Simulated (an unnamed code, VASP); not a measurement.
# Cross-check of EuO between VASP and the unnamed code

One calculation is typed for both programs; each brings its own data sets and cutoff. How far apart do they land? The cell comes out of the VASP series on this material, whose earlier steps may have relaxed, scaled or displaced it; both programs get it as it stands.

Main program and level: unnamed code; plane waves, with VASP 6.6.1 beside it; relaxation of cell and atoms at PBEsol and relaxation of cell and atoms at LDA, DFT+U.

## 1. Set-up

Symmetry: Fm-3m, No. 225, cubic system. Conventional cell: a = 4.963 Å, b = 4.963 Å, c = 4.963 Å, α = 90.00°, β = 90.00°, γ = 90.00°. Nearest to Eu lie 6 O at 2.48 Å. Nearest to O lie 6 Eu at 2.48 Å. Farther neighbours and most contacts between anions are not listed.

## 2. The unnamed code: relaxation of cell and atoms, PBEsol

The unnamed code runs on its default PAW (the set named soft_2) files.

The relaxed volume is the usual yardstick between codes: its relative difference is about their pressure difference at one cell divided by the bulk modulus.

input.yaml

```yaml
crystal:
  lattice:
    - [0.0, 2.481320222, 2.481320222]
    - [2.481320222, 0.0, 2.481320222]
    - [2.481320222, 2.481320222, 0.0]
  atoms:
    - { symbol: Eu, position: [0.0, 0.0, 0.0], spin: 7.0 }
    - { symbol: O, position: [0.5, 0.5, 0.5] }
hamiltonian:
  xc: pbesol
  pseudopotentials: { kind: paw }
magnetization:
  spin_polarized: true
kpoints:
  mp_grid: { grid: [12, 12, 12] }
scf:
  occupations: { method: gaussian, width: 0.05 }
relax:
  f_tol: 0.01
  max_steps: 60
  cell: { stress_tol: 0.05 }
output:
  forces: true
  stress: true
```

Launch:

```sh
dft run input.yaml --threads 4 --pin off --max-ram 9216MiB --backend cpu --events-out ev --progress --plain --runs-dir out
```

Numbers of over 12 decimals in the logs are rounded to 6 here.

The program printed:

```text
Engine: dft, aarch64-unknown-linux-gnu
Pseudopotentials: kind: paw
Pseudopotential: Eu, paw, valence charge 17, recommended cutoff 420 eV (normal), Eu.paw
Pseudopotential: O, paw, valence charge 6, recommended cutoff 420 eV (normal), O.paw
Functional definition: PBEsol
  exchange = pbesol_x
  correlation = pbesol_c
Crystal: 2 atoms, lattice volume = 30.555 Å³
Basis set: ecut = 420 eV, 609 PW (Γ), exchange–correlation on 48×48×48 points (8 copies of the dense FFT grid, shifted against one another)
Bands: 19, of which v1, the nominal top of the filled ones, is band 12 counted from 1 (11 counted from 0)
Symmetry: 48 space group operations
Space group: Fm-3m (ITA 225), of the structure as read, at distance tolerance 3.1e-5 Å
Magnetic group: BNS 225.116 (UNI 1618), of the structure as read, at distance tolerance 3.1e-5 Å
k-points: 72 of 1728
Non-local potential: Eu, projectors of the file, l = 0: 3, l = 1: 2, l = 2: 2, l = 3: 3
Non-local potential: O, projectors of the file, l = 0: 2, l = 1: 2, l = 2: 1
PAW form: soft (Blöchl's): semilocal exchange-correlation on the pseudo side does not see the compensation charge
PAW frozen core: Eu, regenerated for the run's functional, and the local potential with it (the file was generated under x = pbe(κ = 0.804, μ = 0.219515), c = pbe(β = 0.066725))
PAW frozen core: O, regenerated for the run's functional, and the local potential with it (the file was generated under x = pbe(κ = 0.804, μ = 0.219515), c = pbe(β = 0.066725))
PAW one-centre angular grid: Eu, 590 points (default); XC on 64 Gauss nodes
PAW one-centre angular grid: O, 110 points (default); XC on 64 Gauss nodes
Initial density: superposition of atomic densities (chi_scale 0.1, normalization cell)
Starting moments: Σ|m| = 7 μB on 1 of 2 sites
Initial wavefunctions: pseudopotential atomic-orbital guess
Functional: x = pbesol(κ = 0.804, μ = 0.123457), c = pbesol(β = 0.046)
SCF iter   1: F=—  HF=-9229.183076 eV  |F-HF|=—  |Δ(HF+E_count)|=         —  Δρ=6.45e-2 (↑5.70e-2 ↓6.45e-2)  dr2=4.67e0  dr2_m=1.75e-1  M=6.731 μB ∫|m|=6.817 μB  β_m=0.30  ethr=3.10e-3  ⟨swp⟩=5.7  Hψ=11338  notcnv=0
Mixer restart at iter 1: flushing history
preconditioner: auto → Kerker (q_TF=auto, 2.602 Å⁻¹)  [metal: Δε(μ)=0.009 eV  Ē_g=13.676 eV  σ=0.050 eV  W_gap=0.10  n_scr=14 (ndim 8)  ℏωp=30.8 eV  f_vac=0.000  D(μ)=4.77/eV (n_scr^D=64)]
spin=Collinear: Kerker preconditioning applied to the charge; magnetization (m = ρ↑ − ρ↓) channel mixes plain (no charge-response kernel on spin).
SCF iter   2: F=—  HF=-9228.418092 eV  |F-HF|=—  |Δ(HF+E_count)|=   7.65e-1  Δρ=3.36e-2 (↑2.97e-2 ↓3.36e-2)  dr2=1.19e0  dr2_m=1.03e-1  M=6.729 μB ∫|m|=6.846 μB  β_m=0.44  ethr=3.10e-3  ⟨swp⟩=2.1  Hψ=5778  notcnv=0  defer=149
SCF iter   3: F=—  HF=-9228.351162 eV  |F-HF|=—  |Δ(HF+E_count)|=   6.69e-2  Δρ=1.83e-2 (↑1.83e-2 ↓1.39e-2)  dr2=1.35e-1  dr2_m=2.57e-2  M=6.733 μB ∫|m|=6.890 μB  β_m=0.72  ethr=3.10e-3  ⟨swp⟩=2.5  Hψ=5247  notcnv=0  defer=150
SCF iter   4: F=—  HF=-9228.511288 eV  |F-HF|=—  |Δ(HF+E_count)|=         —  Δρ=1.29e-2 (↑1.29e-2 ↓4.08e-3)  dr2=6.12e-2  dr2_m=9.73e-3  M=6.845 μB ∫|m|=7.015 μB  β_m=0.72  ethr=5.86e-4  ⟨swp⟩=3.0  Hψ=5076  notcnv=0  defer=150
Mixer restart at iter 4: flushing history
SCF iter   5: F=—  HF=-9228.553827 eV  |F-HF|=—  |Δ(HF+E_count)|=   4.25e-2  Δρ=3.44e-3 (↑3.44e-3 ↓2.63e-3)  dr2=1.00e-2  dr2_m=4.52e-4  M=6.869 μB ∫|m|=7.043 μB  β_m=0.79  ethr=2.66e-4  ⟨swp⟩=2.8  Hψ=5608  notcnv=0  defer=150
SCF iter   6: F=—  HF=-9228.563850 eV  |F-HF|=—  |Δ(HF+E_count)|=   1.00e-2  Δρ=6.14e-3 (↑6.14e-3 ↓1.60e-3)  dr2=1.58e-2  dr2_m=2.02e-3  M=6.885 μB ∫|m|=7.069 μB  β_m=0.84  ethr=4.35e-5  ⟨swp⟩=2.2  Hψ=4762  notcnv=0  defer=150
SCF iter   7: F=—  HF=-9228.571928 eV  |F-HF|=—  |Δ(HF+E_count)|=   8.08e-3  Δρ=1.35e-3 (↑1.35e-3 ↓1.25e-3)  dr2=7.34e-4  dr2_m=1.38e-4  M=6.886 μB ∫|m|=7.080 μB  β_m=0.83  ethr=4.35e-5  ⟨swp⟩=2.7  Hψ=5691  notcnv=0  defer=150
SCF iter   8: F=—  HF=-9228.572300 eV  |F-HF|=—  |Δ(HF+E_count)|=   3.72e-4  Δρ=4.32e-4 (↑4.32e-4 ↓3.51e-4)  dr2=1.09e-4  dr2_m=9.12e-6  M=6.886 μB ∫|m|=7.078 μB  β_m=0.91  ethr=3.19e-6  ⟨swp⟩=2.0  Hψ=4976  notcnv=0  defer=150
SCF iter   9: F=—  HF=-9228.572375 eV  |F-HF|=—  |Δ(HF+E_count)|=   7.44e-5  Δρ=1.25e-4 (↑1.25e-4 ↓1.19e-4)  dr2=1.36e-5  dr2_m=1.60e-6  M=6.886 μB ∫|m|=7.076 μB  β_m=0.96  ethr=4.72e-7  ⟨swp⟩=2.5  Hψ=4563  notcnv=0  defer=150
SCF iter  10: F=—  HF=-9228.574551 eV  |F-HF|=—  |Δ(HF+E_count)|=   2.18e-3  Δρ=1.12e-4 (↑1.12e-4 ↓3.67e-5)  dr2=2.35e-6  dr2_m=1.20e-6  M=6.886 μB ∫|m|=7.077 μB  β_m=0.98  ethr=5.93e-8  ⟨swp⟩=2.0  Hψ=4319  notcnv=0  defer=150
SCF iter  11: F=—  HF=-9228.574554 eV  |F-HF|=—  |Δ(HF+E_count)|=   2.57e-6  Δρ=4.34e-5 (↑4.34e-5 ↓5.63e-6)  dr2=4.49e-7  dr2_m=1.28e-7  M=6.886 μB ∫|m|=7.077 μB  β_m=0.99  ethr=1.02e-8  ⟨swp⟩=2.4  Hψ=4443  notcnv=0  defer=150
SCF iter  12: F=—  HF=-9228.574554 eV  |F-HF|=—  |Δ(HF+E_count)|=   2.50e-7  Δρ=5.49e-6 (↑5.49e-6 ↓1.17e-6)  dr2=8.16e-9  dr2_m=1.76e-9  M=6.886 μB ∫|m|=7.077 μB  β_m=0.99  ethr=1.95e-9  ⟨swp⟩=2.3  Hψ=4340  notcnv=0  defer=150
SCF iter  13: F=-9228.574554 eV  HF=-9228.574554 eV  |F-HF|=2.78e-10  |Δ(HF+E_count)|=   7.03e-9  Δρ=1.11e-6 (↑1.11e-6 ↓2.61e-7)  dr2=3.23e-10  dr2_m=9.18e-11  M=6.886 μB ∫|m|=7.077 μB  ethr=3.55e-11  ⟨swp⟩=2.5  Hψ=9082  notcnv=0
SCF 1 converged in 13 iterations: F = -9228.574554 eV  dr2 = 3.23e-10
  greatest PAW one-centre occupation: 1.000 electrons in one spin orbital (limit 2), on the Eu atom at site 0 (counted from 0), in its partial waves of l = 0
relax step   1: F+E_penalty+E_count = -9228.57455409 eV  Δ(F+E_penalty+E_count) = +0.000e0 eV  max|allowed force component| = 1.045e-29 eV/Å  Δτ_max = 0.0000 Å  P = +0.134 GPa  Ω = 30.555 Å³  (13 SCF iters, dr2 threshold 1.00e-7 eV, accepted)
[...]
relax step   2: F+E_penalty+E_count = -9228.57437230 eV  Δ(F+E_penalty+E_count) = +1.818e-4 eV  max|allowed force component| = 1.039e-29 eV/Å  Δτ_max = 0.0000 Å  P = -0.109 GPa  Ω = 30.615 Å³  energy of the carried Pulay correction = -1.865e-4 eV  (6 SCF iters, dr2 threshold 4.52e-8 eV, accepted)
[...]
relax step   3: F+E_penalty+E_count = -9228.57446515 eV  Δ(F+E_penalty+E_count) = -9.285e-5 eV  max|allowed force component| = 3.287e-29 eV/Å  Δτ_max = 0.0000 Å  P = -0.001 GPa  Ω = 30.588 Å³  energy of the carried Pulay correction = -1.029e-4 eV  (5 SCF iters, dr2 threshold 2.97e-8 eV, accepted)
[...]
relax step   4: F+E_penalty+E_count = -9228.57455041 eV  Δ(F+E_penalty+E_count) = -8.526e-5 eV  max|allowed force component| = 4.418e-29 eV/Å  Δτ_max = 0.0000 Å  P = +0.005 GPa  Ω = 30.588 Å³  stress off target by 4.87e-3 GPa  SCF on the basis re-selected at this cell (its energy is not comparable with the rows above)  (7 SCF iters)
basis re-selected at this cell: Δ(F+E_penalty+E_count) = -8.526e-5 eV, ΔP = +0.005 GPa vs the last step (what re-selecting the basis moved, of the pressure what is left beyond the Pulay correction that the steps carried, after the strain that the cell walked since its last selection, with what the two solves' SCF thresholds leave and, on support functions, any second-order correction that the steps lacked; it is no m [...]
SCF converged after 7 iterations
Magnetization: 6.8856 μB (14.9428 up, 8.0572 down)
Absolute magnetization: 7.0771 μB (∫|ρ↑−ρ↓|, with the PAW one-centre terms)
Spin contamination: 0.0176 ħ² per cell (⟨S²⟩ above its minimum at these occupations)
Per-site moments (μB) at R_I (Å): [(6.508086, 1.023919), (-0.077765, 1.023919)]
Free energy (F): -9228.574550 eV
Harris-Foulkes:  -9228.574550 eV  (|F-HF|=5.46e-12)
Internal energy: -9228.572666 eV  (E = F + TS)
E sigma→0 (E₀):  -9228.573608 eV
Entropy (-TS):   -0.001885 eV (-0.942 meV/atom)
Fermi energy:    15.587097 eV
--- Per-component energies (eV) ---
  E_band       = 95.867976
  E_kinetic    = 535.877253
  E_local      = -1813.991713  (includes V_loc(G=0)·N_el)
  E_nonlocal   = 511.875308
  E_hartree    = 707.649952
  E_xc         = -254.076515
  E_vxc        = -302.775375  (∫ρ·V_xc dr)
  E_paw        = -6433.101925  (= ΣΔE_a)
  E_vpaw       = -250.419900  (= ΣTr[D̂ρ^β])
  E_aug_tail   = 0.002391  (compensation charges beyond the density's cutoff)
  E_ewald      = -2483.429535
  E_core_change = 0.622119  (= ΣΔE_core)
  E_smearing   = -0.001885  (= −TS)
  E_closure    = -0.000000  (closes the sum)
  Σ components = -9228.574550   (vs F -9228.574550, Δ=0.00e0)
--- Forces (eV/Å), atoms counted from 1 ---
  atom   1  Eu    -0.00000000     0.00000000     0.00000000
  atom   2  O      0.00000000    -0.00000000    -0.00000000
  max |Σ_I F_I| component: 7.99e-29 eV/Å
--- Stress (GPa, compression-positive) ---
        0.004870      -0.000000      -0.000000
       -0.000000       0.004870      -0.000000
       -0.000000      -0.000000       0.004870
  P = ⅓ Tr σ = 0.0049 GPa (0.049 kbar)
--- Relaxed structure (3 steps of the walk, 3 accepted, 1 SCFs on fresh bases) ---
  F+E_penalty+E_count = -9228.57455041 eV   max|allowed force component| = 4.418e-29 eV/Å   (the final SCF, on the basis selected at the relaxed cell)
  cell:  # Å, volume = 30.5883 Å³
    - [0, 2.482227, 2.482227]
    - [2.482227, 0, 2.482227]
    - [2.482227, 2.482227, 0]
  atoms:
    - { symbol: Eu, position: [0, 0, 0] }
    - { symbol: O, position: [0.500000, 0.500000, 0.500000] }
```

Wall time 8.5 s (4 threads of Arm Neoverse N1, shared host); peak memory 0.38 GiB.

[end of part 1 of 2]

[Lines on the potential files, build, host, timing and source positions are cut from VASP's logs without a mark.]

[Logs are printed without paths, hosts, clocks, repeated set-up lines and the standing remarks that a program may print on its own settings, such as how far it seeks lower states.]

[Hosts, paths, dates, database ids (printed as entryN), source tags and the programs' standing remarks are cut or masked in the printed files.]
